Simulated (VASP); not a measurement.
**Lattice of KNi2S2 across functionals and dispersion corrections**

How close do the usual functionals, with and without dispersion, come to the cell of KNi2S2? The levels: PBEsol, LDA, PBE, r2SCAN and PBEsol + D3(BJ). The start is a cell from a database of measured crystal structures.

Calculated with VASP 6.6.1; PBEsol, spin-polarised from a ferromagnetic start; plane waves and PAW (K_sv, Ni, S), in the first sound run; inputs show where later runs differ.

### Step 1. The structure

Before any relaxation, the start is as follows. It takes space group I4/mmm (No. 139, tetragonal). Conventional cell: a = 3.791 Å, b = 3.791 Å, c = 12.829 Å, α = 90.00°, β = 90.00°, γ = 90.00°. Nearest to K lie 8 S at 3.23 Å. Nearest to Ni lie 4 S at 2.36 Å. S has 4 Ni at 2.36 Å and 4 K at 3.23 Å nearest. Farther neighbours and most contacts between anions are not listed.

As a file:

```cif
data_structure
_symmetry_space_group_name_H-M 'P 1'
_symmetry_Int_Tables_number 1
_cell_length_a 3.7910
_cell_length_b 3.7910
_cell_length_c 6.9521
_cell_angle_alpha 105.822
_cell_angle_beta 105.822
_cell_angle_gamma 90.000
_cell_volume 92.19
loop_
_atom_site_label
_atom_site_type_symbol
_atom_site_fract_x
_atom_site_fract_y
_atom_site_fract_z
_atom_site_occupancy
K1 K 0.00000 0.00000 0.00000 1
Ni2 Ni 0.75000 0.25000 0.50000 1
Ni3 Ni 0.25000 0.75000 0.50000 1
S4 S 0.64000 0.64000 0.28000 1
S5 S 0.36000 0.36000 0.72000 1
```

### Step 2. Relaxation with PBEsol

Properties are meant for the cell that this level of theory prefers, so cell and atoms are relaxed first (ISIF = 3) until forces and stress are small; EDIFFG sets the threshold. PBEsol restores the gradient expansion of exchange and is tuned for the cells of solids.

The input, INCAR:

```
SYSTEM = KNi2S2
PREC = Accurate
ENCUT = 520
EDIFF = 1E-06
NELM = 100
ISMEAR = -1
SIGMA = 0.05
LREAL = .FALSE.
ALGO = Normal
GGA = PS
NBANDS = 31
ISPIN = 2
MAGMOM = 0 1 1 0 0
LASPH = .TRUE.
LMAXMIX = 4
LORBIT = 11
LWAVE = .FALSE.
LCHARG = .FALSE.
KPAR = 2
IBRION = 2
NSW = 60
ISIF = 3
EDIFFG = -0.01
```

The input, POSCAR:

```
KNi2S2
1.0
   -3.7910000000      0.0000000000      0.0000000000
    0.0000000000      3.7910000000      0.0000000000
    1.8955000000     -1.8955000000     -6.4145000000
K Ni S
1 2 2
Direct
    0.0000000000      0.0000000000      0.0000000000
    0.7500000000      0.2500000000      0.5000000000
    0.2500000000      0.7500000000      0.5000000000
    0.6400000000      0.6400000000      0.2800000000
    0.3600000000      0.3600000000      0.7200000000
```

The input, KPOINTS:

```
Automatic mesh
0
Gamma
6 6 6
0 0 0
```

PAW data sets: K_sv, Ni and S (PBE family, release 64).

Command:

```
mpirun -np 2 vasp_std
```

Log:

```text
[banner, memory and clock lines left out]
running    2 mpi-ranks, on    1 nodes
 distrk:  each k-point on    1 cores,    2 groups
 distr:  one band on    1 cores,    1 groups

 POSCAR found type information on POSCAR K NiS
 POSCAR found :  3 types and       5 ions
|                                                                             |
|               ----> ADVICE to this user running VASP <----                  |
|                                                                             |
|     You enforced a specific xc type in the INCAR file but a different       |
|     [... a line on the potential file left out ...]
|     I HOPE YOU KNOW WHAT YOU ARE DOING!                                     |
|                                                                             |

 LDA part: xc-table for (Slater+PW92), standard interpolation
 POSCAR, INCAR and KPOINTS ok, starting setup
 FFT: planning ... GRIDC
 FFT: planning ... GRID_SOFT
 FFT: planning ... GRID
 WAVECAR not read
 entering main loop
       N       E                     dE             d eps       ncg     rms          rms(c)
DAV:   1     0.314454145330E+03    0.31445E+03   -0.18070E+04  3720   0.140E+03
DAV:   2     0.240053824222E+01   -0.31205E+03   -0.29619E+03  3783   0.334E+02
DAV:   3    -0.267727052117E+02   -0.29173E+02   -0.28418E+02  4544   0.110E+02
DAV:   4    -0.279696187006E+02   -0.11969E+01   -0.11889E+01  5947   0.209E+01
DAV:   5    -0.280078090021E+02   -0.38190E-01   -0.38169E-01  5519   0.300E+00    0.182E+01
DAV:   6    -0.310396528188E+02   -0.30318E+01   -0.41992E+01  4468   0.908E+01    0.293E+01
DAV:   7    -0.250294584993E+02    0.60102E+01   -0.14717E+01  4740   0.674E+01    0.607E+00
DAV:   8    -0.251511652683E+02   -0.12171E+00   -0.21090E+00  5727   0.125E+01    0.366E+00
DAV:   9    -0.250854631548E+02    0.65702E-01   -0.20004E-01  5757   0.623E+00    0.121E+00
DAV:  10    -0.250850676482E+02    0.39551E-03   -0.41683E-02  5789   0.153E+00    0.603E-01
DAV:  11    -0.250863849429E+02   -0.13173E-02   -0.53400E-03  5097   0.528E-01    0.283E-01
DAV:  12    -0.250864417701E+02   -0.56827E-04   -0.50561E-04  5211   0.193E-01    0.127E-01
DAV:  13    -0.250864710509E+02   -0.29281E-04   -0.65654E-05  5093   0.606E-02    0.569E-02
DAV:  14    -0.250864780571E+02   -0.70063E-05   -0.11552E-05  5430   0.268E-02    0.247E-02
DAV:  15    -0.250864795977E+02   -0.15406E-05   -0.12649E-05  5195   0.463E-02    0.838E-03
DAV:  16    -0.250864799313E+02   -0.33356E-06   -0.34232E-06  4489   0.107E-02
   1 F= -.25086480E+02 E0= -.25065649E+02  d E =-.250865E+02  mag=     2.3465
 curvature:   0.00 expect dE= 0.000E+00 dE for cont linesearch  0.000E+00
 trial: gam= 0.00000 g(F)=  0.241E+00 g(S)=  0.515E+00 ort = 0.000E+00 (trialstep = 0.100E+01)
 search vector abs. value=  0.755E+00
 bond charge predicted
       N       E                     dE             d eps       ncg     rms          rms(c)
DAV:   1    -0.333960792106E+02   -0.83096E+01   -0.11236E+02  4350   0.113E+02    0.263E+01
DAV:   2    -0.371175185615E+02   -0.37214E+01   -0.95491E+01  4498   0.141E+02    0.324E+01
DAV:   3    -0.253171300414E+02    0.11800E+02   -0.29737E+01  4568   0.982E+01    0.488E+00
DAV:   4    -0.255762699181E+02   -0.25914E+00   -0.65398E+00  5635   0.175E+01    0.498E+00
DAV:   5    -0.254291559575E+02    0.14711E+00   -0.55307E-01  6030   0.939E+00    0.283E+00
DAV:   6    -0.254240312244E+02    0.51247E-02   -0.63698E-02  5861   0.151E+00    0.160E+00
DAV:   7    -0.254237074103E+02    0.32381E-03   -0.17989E-02  6668   0.920E-01    0.840E-01
DAV:   8    -0.254253966646E+02   -0.16893E-02   -0.44604E-03  6297   0.408E-01    0.399E-01
DAV:   9    -0.254261643501E+02   -0.76769E-03   -0.73282E-04  5491   0.257E-01    0.275E-01
DAV:  10    -0.254266452601E+02   -0.48091E-03   -0.50809E-04  4948   0.246E-01    0.209E-01
DAV:  11    -0.254268648291E+02   -0.21957E-03   -0.16054E-04  5897   0.116E-01    0.168E-01
DAV:  12    -0.254274371208E+02   -0.57229E-03   -0.71155E-04  4880   0.348E-01    0.134E-01
DAV:  13    -0.254277912827E+02   -0.35416E-03   -0.77190E-04  5240   0.312E-01    0.907E-02
DAV:  14    -0.254279654623E+02   -0.17418E-03   -0.40584E-04  5508   0.208E-01    0.758E-02
DAV:  15    -0.254280768530E+02   -0.11139E-03   -0.74458E-04  4880   0.352E-01    0.411E-02
DAV:  16    -0.254280902495E+02   -0.13396E-04   -0.10014E-04  4879   0.591E-02    0.223E-02
DAV:  17    -0.254280938187E+02   -0.35692E-05   -0.18669E-05  5254   0.559E-02    0.124E-02
DAV:  18    -0.254280933946E+02    0.42415E-06   -0.28489E-06  3570   0.148E-02
   2 F= -.25428093E+02 E0= -.25403756E+02  d E =-.341613E+00  mag=     0.0036
[... from here on, the cycles between the ionic steps are left out ...]
   3 F= -.25434444E+02 E0= -.25408878E+02  d E =-.347964E+00  mag=     0.0032
   4 F= -.25434796E+02 E0= -.25409463E+02  d E =-.348316E+00  mag=     0.0027
   5 F= -.25481352E+02 E0= -.25458995E+02  d E =-.465554E-01  mag=     0.0003
   6 F= -.25501613E+02 E0= -.25480945E+02  d E =-.668169E-01  mag=     0.0000
   7 F= -.25502654E+02 E0= -.25480645E+02  d E =-.104113E-02  mag=     0.0000
   8 F= -.25511597E+02 E0= -.25490296E+02  d E =-.998399E-02  mag=     0.0000
   9 F= -.25511593E+02 E0= -.25490313E+02  d E =-.997986E-02  mag=     0.0000
 curvature:  -0.38 expect dE=-0.171E-04 dE for cont linesearch -0.139E-04
 ZBRENT: accuracy reached
 trial: gam=-0.02227 g(F)=  0.106E-04 g(S)=  0.347E-04 ort = 0.122E-02 (trialstep = 0.111E+01)
 search vector abs. value=  0.110E-04
 bond charge predicted
       N       E                     dE             d eps       ncg     rms          rms(c)
DAV:   1    -0.255116241122E+02   -0.31392E-04   -0.71657E-04  4542   0.198E-01    0.370E-02
DAV:   2    -0.255116293060E+02   -0.51938E-05   -0.21108E-04  5220   0.204E-01    0.349E-02
DAV:   3    -0.255116101791E+02    0.19127E-04   -0.65259E-05  4858   0.133E-01    0.103E-02
DAV:   4    -0.255116092550E+02    0.92416E-06   -0.81694E-06  5174   0.190E-02
  10 F= -.25511609E+02 E0= -.25490334E+02  d E =-.162370E-04  mag=     0.0000
 ZBRENT: can't locate minimum, use default step
 trial-energy change:   -0.000016  1 .order   -0.000018   -0.000020   -0.000017
 step:   4.4267(harm=  6.4614)  dis= 0.00200  next Energy=   -25.511652 (dE=-0.586E-04)
 reached required accuracy - stopping structural energy minimisation
```

The job ended after 5.5 min (2 MPI ranks of AMD EPYC 9R45, shared host; peak memory 0.59 GiB; 9.6 min of CPU time).

The logs omit lines about the potential files and the build; timing stands in the text.

From OUTCAR (step 2):

```text
ion  position               nearest neighbor table
   1  0.000  0.000  0.000-   4 3.23   4 3.23   4 3.23   5 3.23   5 3.23   5 3.23   4 3.23   5 3.23

  LATTYP: Found a body centered tetragonal cell.
 ALAT       =     3.7910000000
 C/A-ratio  =     3.3840675284

 Subroutine GETGRP returns: Found 16 space group operations
 (whereof 16 operations were pure point group operations)

The static configuration has the point symmetry D_4h.

 Found     30 irreducible k-points:

   k-points           NKPTS =     30   k-points in BZ     NKDIM =     30   number of bands    NBANDS=     31

   dimension x,y,z NGX =    28 NGY =   28 NGZ =   54
   dimension x,y,z NGXF=    56 NGYF=   56 NGZF=  108

   ENCUT  =  520.0 eV  38.22 Ry    6.18 a.u.   7.05  7.05 12.93*2*pi/ulx,y,z

   NELECT =      41.0000    total number of electrons

 k-points in reciprocal lattice and weights: Automatic mesh
   0.00000000  0.00000000  0.00000000       0.005
   0.16666667  0.00000000  0.00000000       0.037
   0.33333333  0.00000000  0.00000000       0.037
   0.50000000  0.00000000  0.00000000       0.019
   0.16666667  0.16666667  0.00000000       0.037
   0.33333333  0.16666667  0.00000000       0.074
   0.50000000  0.16666667  0.00000000       0.074
  -0.33333333  0.16666667 -0.00000000       0.074
  -0.16666667  0.16666667  0.00000000       0.019
[...]
0.16666667  0.16666667  0.33333333       0.019
   0.00000000  0.00000000  0.50000000       0.005

 average (electrostatic) potential at core
       1 -31.8160       2 -85.6565       3 -85.6565       4 -86.8328       5 -86.8328

 E-fermi :   5.6524

 spin component 1
 k-point     1 :       0.0000    0.0000    0.0000
  band No.  band energies     occupation
    ...
     15       3.9655      1.00000
     16       4.3162      1.00000
     17       4.5361      1.00000
     18       4.5361      1.00000
     19       5.0323      1.00000
     20       6.4742      0.00000
     21       6.5001      0.00000
     22       6.5001      0.00000
     23       7.7591      0.00000
     24       8.8907      0.00000
    ...

 k-point     2 :       0.1667    0.0000    0.0000
  band No.  band energies     occupation
    ...
     15       3.9528      1.00000
     16       4.1568      1.00000
     17       4.2135      1.00000
     18       4.3323      1.00000
     19       5.2063      0.99987
     20       5.8699      0.01274
     21       6.3121      0.00000
     22       6.4139      0.00000
     23       8.5397      0.00000
     24       9.5369      0.00000
    ...

 k-point     3 :       0.3333    0.0000    0.0000
  band No.  band energies     occupation
    ...
     16       3.8410      1.00000
     17       3.8946      1.00000
     18       3.9232      1.00000
     19       5.5071      0.94809
     20       5.5551      0.87490
     21       5.9647      0.00193
     22       6.2109      0.00001
     23       9.3863      0.00000
     24       9.5707      0.00000
     25       9.9881      0.00000
    ...

 k-point     4 :       0.5000    0.0000    0.0000
  band No.  band energies     occupation
    ...
     15       3.4320      1.00000
     16       3.4348      1.00000
     17       3.7335      1.00000
     18       3.8062      1.00000
     19       5.6103      0.69857
     20       5.6800      0.36534
     21       5.8449      0.02082
     22       6.0077      0.00082
     23       9.0532      0.00000
     24       9.9235      0.00000
    ...

 k-point     5 :       0.1667    0.1667    0.0000
  band No.  band energies     occupation
    ...
     15       3.8696      1.00000
     16       4.0478      1.00000
     17       4.0573      1.00000
     18       4.1212      1.00000
     19       5.1771      0.99993
     20       5.8030      0.04686
     21       5.8717      0.01230
     22       6.1282      0.00007
     23       9.3443      0.00000
     24      10.1224      0.00000
    ...

 k-point     6 :       0.3333    0.1667    0.0000
  band No.  band energies     occupation
    ...
     17       3.8556      1.00000
     18       3.9329      1.00000
     19       5.2022      0.99988
     20       5.3500      0.99764
     21       5.6305      0.60743
     22       5.8580      0.01610
     23       9.7021      0.00000
     24      10.2244      0.00000
     25      10.8083      0.00000
     26      10.9953      0.00000
    ...

  Total        0.0444156      0.0444156      0.0066432      0.0000000      0.0000000      0.0000000
  in kB        0.8276153      0.8276153      0.1237865      0.0000000      0.0000000      0.0000000
  external PRESSURE =       0.5930057 kB  Pullay stress =       0.0000000 kB

  energy-cutoff  :      520.00
  volume of cell :       85.98
      direct lattice vectors                 reciprocal lattice vectors
    -3.742048871 -0.000000000 -0.000000000    -0.267233282  0.000000000 -0.081427615
     0.000000000  3.742048871  0.000000000     0.000000000  0.267233282 -0.081427615
     1.871024435 -1.871024435 -6.140423016     0.000000000  0.000000000 -0.162855230

 POSITION                                       TOTAL-FORCE (eV/Angst)
 -----------------------------------------------------------------------------------
     -0.00000      0.00000      0.00000         0.000000     -0.000000      0.000000
     -1.87102      0.00000     -3.07021         0.000000     -0.000000      0.000000
      0.00000      1.87102     -3.07021         0.000000     -0.000000     -0.000000
     -1.87102      1.87102     -1.86408         0.000000     -0.000000     -0.006402
      0.00000      0.00000     -4.27634        -0.000000      0.000000      0.006402
 -----------------------------------------------------------------------------------
    total drift:                               -0.000000      0.000000     -0.000000

  FREE ENERGIE OF THE ION-ELECTRON SYSTEM (eV)
  ---------------------------------------------------
  free  energy   TOTEN  =       -25.5116092550 eV

  energy  without entropy=      -25.4690583999  energy(sigma->0) =      -25.49033383

 reached required accuracy - stopping structural energy minimisation

 total charge
# of ion       s       p       d       tot
------------------------------------------
    1        1.959   5.567   0.045   7.570
    2        0.439   0.556   8.467   9.462
    3        0.439   0.556   8.467   9.462
    4        1.316   2.345   0.000   3.661
    5        1.316   2.345   0.000   3.661
--------------------------------------------------
tot          5.470  11.368  16.978  33.816

 magnetization (x)
# of ion       s       p       d       tot
------------------------------------------
    1       -0.000   0.000  -0.000  -0.000
    2       -0.000  -0.000   0.000   0.000
    3       -0.000  -0.000   0.000   0.000
    4        0.000   0.000   0.000   0.000
    5        0.000   0.000   0.000   0.000
--------------------------------------------------
tot         -0.000   0.000   0.000   0.000

[... 1 further part left out ...]
```

The moments of the start collapse, so the state is non-magnetic; other starts or orders were not tried. The k-mesh is coarse for a metal. The PAW data sets were made with PBE, which is usual practice but a small mismatch for other functionals. The run keeps the 16 symmetry operations of its start, so it cannot find a distortion of lower symmetry.

Step by step:

```
step  energy less that of the first step (eV)  largest force (eV/Å)  pressure (GPa)  volume (Å³)
   1                                   0.0000                1.5797           -7.31        92.19
   2                                  -0.3416                0.3759            2.86        81.41
   3                                  -0.3480                0.6484            1.01        82.68
   4                                  -0.3483                0.5978            1.33        82.44
   5                                  -0.3949                0.2415            1.52        83.26
   6                                  -0.4151                0.1848            1.89        84.30
   7                                  -0.4162                0.1955           -1.65        87.67
   8                                  -0.4251                0.0143           -0.03        86.00
   9                                  -0.4251                0.0105            0.06        85.97
  10                                  -0.4251                0.0064            0.06        85.98
```

```
conventional cell, symmetrised  before   after  change
                         a (Å)   3.791   3.742  -1.3 %
                         b (Å)   3.791   3.742  -1.3 %
                         c (Å)  12.829  12.281  -4.3 %
              volume (Å³/atom)   18.44   17.20  -6.7 %
```

The atoms that moved most (Å, as changes of fractional coordinates times the final cell):

```
atom     dx     dy      dz  length
  S4  0.000  0.000  -0.145   0.145
  S5  0.000  0.000   0.145   0.145
```

The relaxed structure:

```cif
data_structure
_symmetry_space_group_name_H-M 'P 1'
_symmetry_Int_Tables_number 1
_cell_length_a 3.7420
_cell_length_b 3.7420
_cell_length_c 6.6863
_cell_angle_alpha 106.250
_cell_angle_beta 106.250
_cell_angle_gamma 90.000
_cell_volume 85.98
loop_
_atom_site_label
_atom_site_type_symbol
_atom_site_fract_x
_atom_site_fract_y
_atom_site_fract_z
_atom_site_occupancy
K1 K 0.00000 0.00000 0.00000 1
Ni2 Ni 0.75000 0.25000 0.50000 1
Ni3 Ni 0.25000 0.75000 0.50000 1
S4 S 0.65179 0.65179 0.30358 1
S5 S 0.34821 0.34821 0.69642 1
```

This step gave:

| Property | Result |
| --- | --- |
| electrons | 41 |
| bands | 31 |
| irreducible k-points | 30 |
| symmetry operations | 16 |
| free energy (TOTEN) | -25.51 eV |
| energy at zero smearing | -25.49 eV |
| Fermi energy | 5.652 eV |
| pressure | 0.05930 GPa |
| metallic | yes |
| SCF cycles over all ionic steps | 100 |

The spin moment in the PAW sphere vanishes on all atoms.

It ends with a largest force of 0.006 eV/Å and a pressure of 0.06 GPa. The volume lies -6.7 % from that of the database's start, which holds the thermal and zero-point expansion of its experiment. The conventional cell has a = 3.742 and c = 12.281 Å. The moments are lost on the way, which shrinks a magnet's cell; a magnetic solution may have been missed.

[end of part 1 of 4]

[Lines on the potential files, build, host, timing and source positions are cut from VASP's logs without a mark.]

[Logs are printed without paths, hosts, clocks, repeated set-up lines and the standing remarks that a program may print on its own settings, such as how far it seeks lower states.]

[Hosts, paths, dates, database ids (printed as entryN), source tags and the programs' standing remarks are cut or masked in the printed files.]

[A measured line is paired with the nearest computed mode of its activity, which favours agreement.]

[In band tables of VASP the shares of atoms and orbitals are scaled to a sum of 1 inside the atoms' spheres.]
